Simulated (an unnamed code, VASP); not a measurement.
# CsFeO2: VASP beside the unnamed code

Aim: how closely do two programs agree when they are given the same cell, functional and k mesh? The cell is taken from a series of runs on this material, whose earlier steps may have relaxed, scaled, displaced or heated it; both programs get it as it stands.

Main program and level: unnamed code; plane waves, with VASP 6.6.1 beside it; electric field gradients at PBE, DFT+U, electric field gradients at LDA and electric field gradients at PBE.

### 1. Starting point

Symmetry: Fd-3m, No. 227, cubic system. The conventional cell has a = 8.601 Å, b = 8.601 Å, c = 8.601 Å, α = 90.00°, β = 90.00°, γ = 90.00°. Nearest to Cs lie 12 O at 3.57 Å and 4 Cs at 3.72 Å and 4 Fe at 3.72 Å. Nearest to Fe lie 4 O at 1.86 Å. O has 2 Fe at 1.86 Å and 6 Cs at 3.57 Å nearest. Farther neighbours and most contacts between anions are not listed.

### 2. The unnamed code: electric field gradients, PBE, DFT+U

The unnamed code runs on its default PAW (the set named soft_2) files.

Field gradients test the density near the nuclei, where the PAW reconstruction matters most.

input.yaml

```yaml
crystal:
  lattice:
    - [0.0, 4.3006251767, 4.3006251767]
    - [4.3006251767, 0.0, 4.3006251767]
    - [4.3006251767, 4.3006251767, 0.0]
  atoms:
    - { symbol: Cs, position: [0.5, 0.5, 0.5] }
    - { symbol: Cs, position: [0.75, 0.75, 0.75] }
    - { symbol: Fe, position: [0.0, 0.0, 0.0], spin: 5.0 }
    - { symbol: Fe, position: [0.25, 0.25, 0.25], spin: 5.0 }
    - { symbol: O, position: [0.125, 0.125, 0.125] }
    - { symbol: O, position: [0.125, 0.125, 0.625] }
    - { symbol: O, position: [0.125, 0.625, 0.125] }
    - { symbol: O, position: [0.625, 0.125, 0.125] }
magnetization:
  spin_polarized: true
kpoints:
  mp_grid: { grid: [4, 4, 4] }
scf:
  lower_state_search: "off"
  occupations: { method: fermi_dirac, width: 0.01 }
hamiltonian:
  xc: pbe
  hubbard: [{ species: Fe, l: d, u_eff: 5.5 }]
output:
  efg:
    contact_densities: true
    quadrupole_moments_barn: { Cs: -0.00343, O: -0.02558 }
  forces: true
  eigenstates:
    nscf_kmesh: { grid: [4, 4, 4] }
    top_band: c77
    magnetocrystalline_anisotropy:
      directions:
        - [1, 0, 0]
        - [0, 1, 0]
        - [0, 0, 1]
        - [1, 1, 0]
        - [1, 0, 1]
        - [0, 1, 1]
        - [1, 1, 1]
```

The run is started by

```bash
$ dft run input.yaml --threads 2 --pin off --max-ram 5120MiB --backend cpu --events-out ev --progress --plain --runs-dir out
```

Numbers of over 12 decimals in the logs are rounded to 6 here.

The log of the run:

```text
Cs: projections on atomic orbitals take those of the free atom [Kr 4d10] 5s2 5p6 6s1, of charge +0.00 (hamiltonian.pseudopotentials.projection_atoms); the dataset's partial waves leave at most 8.5e-6 of an orbital's norm unspanned inside its sphere
Fe: projections on atomic orbitals take those of the free atom [Ne] 3s2 3p6 3d6 4s2, of charge +0.00 (hamiltonian.pseudopotentials.projection_atoms); the dataset's partial waves leave at most 1.1e-6 of an orbital's norm unspanned inside its sphere
O: projections on atomic orbitals take those of the free atom [He] 2s2 2p4, of charge +0.00 (hamiltonian.pseudopotentials.projection_atoms); the dataset's partial waves leave at most 1.9e-8 of an orbital's norm unspanned inside its sphere
Cs: output.efg is read without spin–orbit coupling, which moves field gradients at and beside such atoms by some per cent and up to a factor of two; PAW files take it under magnetization.noncollinear and magnetization.spin_orbit
Engine: dft, aarch64-unknown-linux-gnu
Pseudopotentials: kind: paw
Pseudopotential: Cs, paw, valence charge 9, recommended cutoff 420 eV (normal), Cs.paw
Pseudopotential: Fe, paw, valence charge 16, recommended cutoff 420 eV (normal), Fe.paw
Pseudopotential: O, paw, valence charge 6, recommended cutoff 420 eV (normal), O.paw
Functional definition: PBE
  parameter kappa = 0.804
  parameter beta = 0.066725
  exchange = pbe_x(kappa = kappa, mu = beta*pi^2/3)
  correlation = pbe_c(beta = beta)
Crystal: 8 atoms, lattice volume = 159.083 Å³
Basis set: ecut = 420 eV, 3119 PW (Γ), exchange–correlation on 90×90×90 points (8 copies of the dense FFT grid, shifted against one another)
Bands: 51, of which v1, the nominal top of the filled ones, is band 37 counted from 1 (36 counted from 0)
Symmetry: 48 space group operations
Space group: Fd-3m (ITA 227), of the structure as read, at distance tolerance 5.4e-5 Å
Magnetic group: BNS 227.128 (UNI 1630), of the structure as read, at distance tolerance 5.4e-5 Å
k-points: 8 of 64
Non-local potential: Cs, projectors of the file, l = 0: 3, l = 1: 2, l = 2: 2, l = 3: 2
Non-local potential: Fe, projectors of the file, l = 0: 3, l = 1: 2, l = 2: 3, l = 3: 1
Non-local potential: O, projectors of the file, l = 0: 2, l = 1: 2, l = 2: 1
PAW form: soft (Blöchl's): semilocal exchange-correlation on the pseudo side does not see the compensation charge
PAW one-centre angular grid: Cs, 194 points (default); XC on 64 Gauss nodes
PAW one-centre angular grid: Fe, 590 points (default); XC on 64 Gauss nodes
PAW one-centre angular grid: O, 110 points (default); XC on 64 Gauss nodes
Initial density: superposition of atomic densities (chi_scale 0.1, normalization cell, long waves kept (reshape's long-wave potential 0.01 eV rms))
Starting moments: Σ|m| = 10 μB on 2 of 8 sites
Initial wavefunctions: pseudopotential atomic-orbital guess
Functional: x = pbe(κ = 0.804, μ = 0.219515), c = pbe(β = 0.066725)
SCF iter   1: F=—  HF=-22567.680628 eV  |F-HF|=—  |Δ(HF+E_count)|=         —  Δρ=2.90e-2 (↑1.73e-2 ↓2.90e-2)  dr2=2.58e0  dr2_m=3.14e-1  M=10.000 μB ∫|m|=10.000 μB  β_m=0.30  ethr=3.10e-3  ⟨swp⟩=7.7  Hψ=3368  notcnv=0
preconditioner: auto → Resta (q_TF=auto, 2.402 Å⁻¹)  ε∞=4.8  [insulator: Δε(μ)=1.321 eV  Ē_g=11.167 eV  σ=0.010 eV  W_gap=1.00  n_scr=26 (ndim 8)  ℏωp=21.6 eV  f_vac=0.000  D(μ)=0.00/eV (n_scr^D=0)  ε∞_Penn≈4.8]
spin=Collinear: Resta preconditioning applied to the charge; magnetization (m = ρ↑ − ρ↓) channel mixes plain (no charge-response kernel on spin).
SCF iter   2: F=—  HF=-22567.935159 eV  |F-HF|=—  |Δ(HF+E_count)|=   2.55e-1  Δρ=1.94e-2 (↑1.37e-2 ↓1.94e-2)  dr2=1.37e0  dr2_m=1.92e-1  M=10.000 μB ∫|m|=10.001 μB  β_m=0.30  ethr=3.10e-3  ⟨swp⟩=2.1  Hψ=1103  notcnv=0  defer=64
SCF iter   3: F=—  HF=-22567.956854 eV  |F-HF|=—  |Δ(HF+E_count)|=   2.17e-2  Δρ=1.22e-2 (↑1.22e-2 ↓9.91e-3)  dr2=1.93e-1  dr2_m=1.53e-1  M=10.000 μB ∫|m|=10.001 μB  β_m=0.30  ethr=1.85e-3  ⟨swp⟩=3.1  Hψ=1643  notcnv=0  defer=66
SCF iter   4: F=—  HF=-22568.049793 eV  |F-HF|=—  |Δ(HF+E_count)|=   9.29e-2  Δρ=1.12e-2 (↑8.44e-3 ↓1.12e-2)  dr2=4.55e-2  dr2_m=1.33e-1  M=10.000 μB ∫|m|=10.002 μB  β_m=0.30  ethr=2.60e-4  ⟨swp⟩=3.2  Hψ=1477  notcnv=0  defer=66
SCF iter   5: F=—  HF=-22568.131151 eV  |F-HF|=—  |Δ(HF+E_count)|=   8.14e-2  Δρ=7.79e-3 (↑7.79e-3 ↓7.09e-3)  dr2=1.55e-2  dr2_m=7.73e-2  M=10.000 μB ∫|m|=10.002 μB  β_m=0.30  ethr=6.14e-5  ⟨swp⟩=2.1  Hψ=1269  notcnv=0  defer=68
SCF iter   6: F=—  HF=-22568.176620 eV  |F-HF|=—  |Δ(HF+E_count)|=   4.55e-2  Δρ=6.29e-3 (↑6.29e-3 ↓5.55e-3)  dr2=1.90e-3  dr2_m=5.06e-2  M=10.000 μB ∫|m|=10.003 μB  β_m=0.30  ethr=2.10e-5  ⟨swp⟩=2.4  Hψ=1418  notcnv=0  defer=68
SCF iter   7: F=—  HF=-22568.200535 eV  |F-HF|=—  |Δ(HF+E_count)|=   2.39e-2  Δρ=5.56e-3 (↑4.31e-3 ↓5.56e-3)  dr2=3.49e-3  dr2_m=3.53e-2  M=10.000 μB ∫|m|=10.004 μB  β_m=0.30  ethr=2.56e-6  ⟨swp⟩=2.6  Hψ=1575  notcnv=0  defer=68
SCF iter   8: F=—  HF=-22568.213917 eV  |F-HF|=—  |Δ(HF+E_count)|=   1.34e-2  Δρ=4.14e-3 (↑3.56e-3 ↓4.14e-3)  dr2=1.19e-3  dr2_m=2.15e-2  M=10.000 μB ∫|m|=10.005 μB  β_m=0.30  ethr=2.56e-6  ⟨swp⟩=2.0  Hψ=1336  notcnv=0  defer=68
[...]
SCF iter  14: F=—  HF=-22568.232021 eV  |F-HF|=—  |Δ(HF+E_count)|=   1.15e-4  Δρ=1.29e-4 (↑1.29e-4 ↓4.29e-5)  dr2=1.75e-5  dr2_m=7.70e-6  M=10.000 μB ∫|m|=10.012 μB  β_m=0.72  ethr=1.94e-7  ⟨swp⟩=2.1  Hψ=1428  notcnv=0  defer=68
SCF iter  15: F=—  HF=-22568.232114 eV  |F-HF|=—  |Δ(HF+E_count)|=   9.35e-5  Δρ=3.20e-5 (↑2.47e-5 ↓3.20e-5)  dr2=2.55e-6  dr2_m=3.87e-7  M=10.000 μB ∫|m|=10.012 μB  β_m=0.86  ethr=2.37e-8  ⟨swp⟩=2.0  Hψ=1291  notcnv=0  defer=68
SCF iter  16: F=—  HF=-22568.232115 eV  |F-HF|=—  |Δ(HF+E_count)|=   4.39e-7  Δρ=1.03e-5 (↑1.03e-5 ↓9.40e-6)  dr2=4.60e-7  dr2_m=4.51e-8  M=10.000 μB ∫|m|=10.012 μB  β_m=0.93  ethr=3.45e-9  ⟨swp⟩=2.2  Hψ=1287  notcnv=0  defer=68
SCF iter  17: F=-22568.232115 eV  HF=-22568.232115 eV  |F-HF|=8.67e-8  |Δ(HF+E_count)|=   1.26e-8  Δρ=5.21e-6 (↑5.21e-6 ↓4.76e-6)  dr2=9.60e-8  dr2_m=1.16e-9  M=10.000 μB ∫|m|=10.012 μB  ethr=1.35e-10  ⟨swp⟩=10.6  Hψ=3770  notcnv=0
SCF 1 converged in 17 iterations: F = -22568.232115 eV  dr2 = 9.60e-8
  greatest PAW one-centre occupation: 1.002 electrons in one spin orbital (limit 2), on the Fe atom at site 3 (counted from 0), in its partial waves of l = 1
NSCF: frozen V_eff on 8 k-points
Magnetocrystalline anisotropy: 0 of 8 k-points coupled
Magnetocrystalline anisotropy: 8 of 8 k-points coupled
WARN: output.eigenstates.magnetocrystalline_anisotropy: its error can be most of it. The directions' energies differ by 1.28e-6 eV, and taking the induced magnetisation to first order in the spin–orbit coupling leaves an estimated error of 1.04e-6 eV. Compare self-consistent runs with magnetization.spin_orbit
SCF converged after 17 iterations
Magnetization: 10.0000 μB (42.0000 up, 32.0000 down)
Absolute magnetization: 10.0118 μB (∫|ρ↑−ρ↓|, with the PAW one-centre terms)
Spin contamination: 0.0128 ħ² per cell (⟨S²⟩ above its minimum at these occupations)
Per-site moments (μB) at R_I (Å): [(0.000762463, 1.470930), (0.000762463, 1.470930), (3.786288, 0.768168), (3.786288, 0.768168), (0.287860, 0.768168), (0.287860, 0.768168), (0.287860, 0.768168), (0.287860, 0.768168)]
Free energy (F): -22568.232115 eV
Harris-Foulkes:  -22568.232115 eV  (|F-HF|=8.67e-8)
Internal energy: -22568.232115 eV  (E = F + TS)
E sigma→0 (E₀):  -22568.232115 eV
Fermi energy:    7.895455 eV
--- Per-component energies (eV) ---
  E_band       = -953.480835
  E_kinetic    = 1653.369247
  E_local      = -10005.661781  (includes V_loc(G=0)·N_el)
  E_nonlocal   = 700.101429
  E_hartree    = 4210.334423
  E_xc         = -873.977807
  E_vxc        = -925.417611  (∫ρ·V_xc dr)
  E_hubbard    = 4.012736  (on-site DFT+U / exact-exchange correction)
  E_vhub       = -24.019197  (the Hubbard potential's part of the band-sum identity)
  E_paw        = -13495.438863  (= ΣΔE_a)
  E_vpaw       = -772.556346  (= ΣTr[D̂ρ^β])
  E_aug_tail   = 0.011505  (compensation charges beyond the density's cutoff)
  E_ewald      = -4760.983004
  E_smearing   = -0.000000  (= −TS)
  E_closure    = -0.000000  (closes the sum)
  Σ components = -22568.232115   (vs F -22568.232115, Δ=0.00e0)
--- Forces (eV/Å), atoms counted from 1 ---
  atom   1  Cs     0.00000000     0.00000000    -0.00000000
  atom   2  Cs    -0.00000000     0.00000000    -0.00000000
  atom   3  Fe    -0.00000000     0.00000000     0.00000000
  atom   4  Fe     0.00000000     0.00000000    -0.00000000
  atom   5  O      0.00000000     0.00000000     0.00000000
  atom   6  O      0.00000000    -0.00000000    -0.00000000
  atom   7  O     -0.00000000    -0.00000000    -0.00000000
  atom   8  O      0.00000000    -0.00000000    -0.00000000
  max |Σ_I F_I| component: 8.10e-18 eV/Å
--- PAW observables at the nuclei: V_zz in 10²¹ V/m², potentials from the cell's mean, atoms counted from 1 ---
  atom   1  Cs V_zz =    -0.000000   η = 0.0000   by run symmetry: forbidden   C_q = +0.0000 MHz
            electrostatic potential = -9374.651062 V   contact ρ = 1900602.814678 e/Å³   contact ρ_s (e/Å³): all electrons +0.315328, valence +0.309453
  atom   2  Cs V_zz =    -0.000000   η = 0.0000   by run symmetry: forbidden   C_q = +0.0000 MHz
            electrostatic potential = -9374.651062 V   contact ρ = 1900602.814678 e/Å³   contact ρ_s (e/Å³): all electrons +0.315328, valence +0.309453
  atom   3  Fe V_zz =    +0.000000   η = 0.0000   by run symmetry: forbidden
            electrostatic potential = -3201.207243 V   contact ρ = 100576.239167 e/Å³   contact ρ_s (e/Å³): all electrons -2.306275, valence +7.884614
  atom   4  Fe V_zz =    +0.000000   η = 0.0000   by run symmetry: forbidden
            electrostatic potential = -3201.207243 V   contact ρ = 100576.239167 e/Å³   contact ρ_s (e/Å³): all electrons -2.306275, valence +7.884614
  atom   5  O  V_zz =    +3.731425   η = 0.0000   by run symmetry: allowed   C_q = -2.3080 MHz
            electrostatic potential = -623.780013 V   contact ρ = 2156.753965 e/Å³   contact ρ_s (e/Å³): all electrons +1.412518, valence +1.854419
  atom   6  O  V_zz =    +3.731425   η = 0.0000   by run symmetry: allowed   C_q = -2.3080 MHz
            electrostatic potential = -623.780013 V   contact ρ = 2156.753965 e/Å³   contact ρ_s (e/Å³): all electrons +1.412518, valence +1.854419
  atom   7  O  V_zz =    +3.731425   η = 0.0000   by run symmetry: allowed   C_q = -2.3080 MHz
            electrostatic potential = -623.780013 V   contact ρ = 2156.753965 e/Å³   contact ρ_s (e/Å³): all electrons +1.412518, valence +1.854419
  atom   8  O  V_zz =    +3.731425   η = 0.0000   by run symmetry: allowed   C_q = -2.3080 MHz
            electrostatic potential = -623.780013 V   contact ρ = 2156.753965 e/Å³   contact ρ_s (e/Å³): all electrons +1.412518, valence +1.854419
--- Band table (eV; the first three rows and the last of 16) ---
  k-point 0 ↑: bands = [... 33 lower, 3.5856, 5.4902, 5.4902, 5.6765, 5.6765, 5.6765, 7.0368, 7.0368, ... 10 higher]
  k-point 1 ↑: bands = [... 33 lower, 3.7616, 5.4742, 5.4742, 5.6473, 5.6473, 5.6805, 6.2521, 6.9045, ... 10 higher]
  k-point 2 ↑: bands = [... 33 lower, 4.5324, 5.0866, 5.3462, 5.3462, 5.6845, 5.7123, 5.7123, 6.7777, ... 10 higher]
  k-point 7 ↓: bands = [... 33 lower, 9.1947, 9.5772, 9.5772, 9.7822, 9.7822, 10.1635, 10.1635, 10.6592, ... 10 higher]
Occupation matrices written to <dir>
```

It took 89 s on 2 threads of Arm Neoverse V2, shared host; peak memory 0.64 GiB.

In the SCF lines HF is the Harris–Foulkes energy and dr2 the Hartree energy of the density residual, in eV; the loop may stop once dr2 is under the threshold and the program's other checks hold. Hψ counts applications of the Hamiltonian.

(Continued in part 2 of 4.)

[Lines on the potential files, build, host, timing and source positions are cut from VASP's logs without a mark.]

[Logs are printed without paths, hosts, clocks, repeated set-up lines and the standing remarks that a program may print on its own settings, such as how far it seeks lower states.]

[Hosts, paths, dates, database ids (printed as entryN), source tags and the programs' standing remarks are cut or masked in the printed files.]
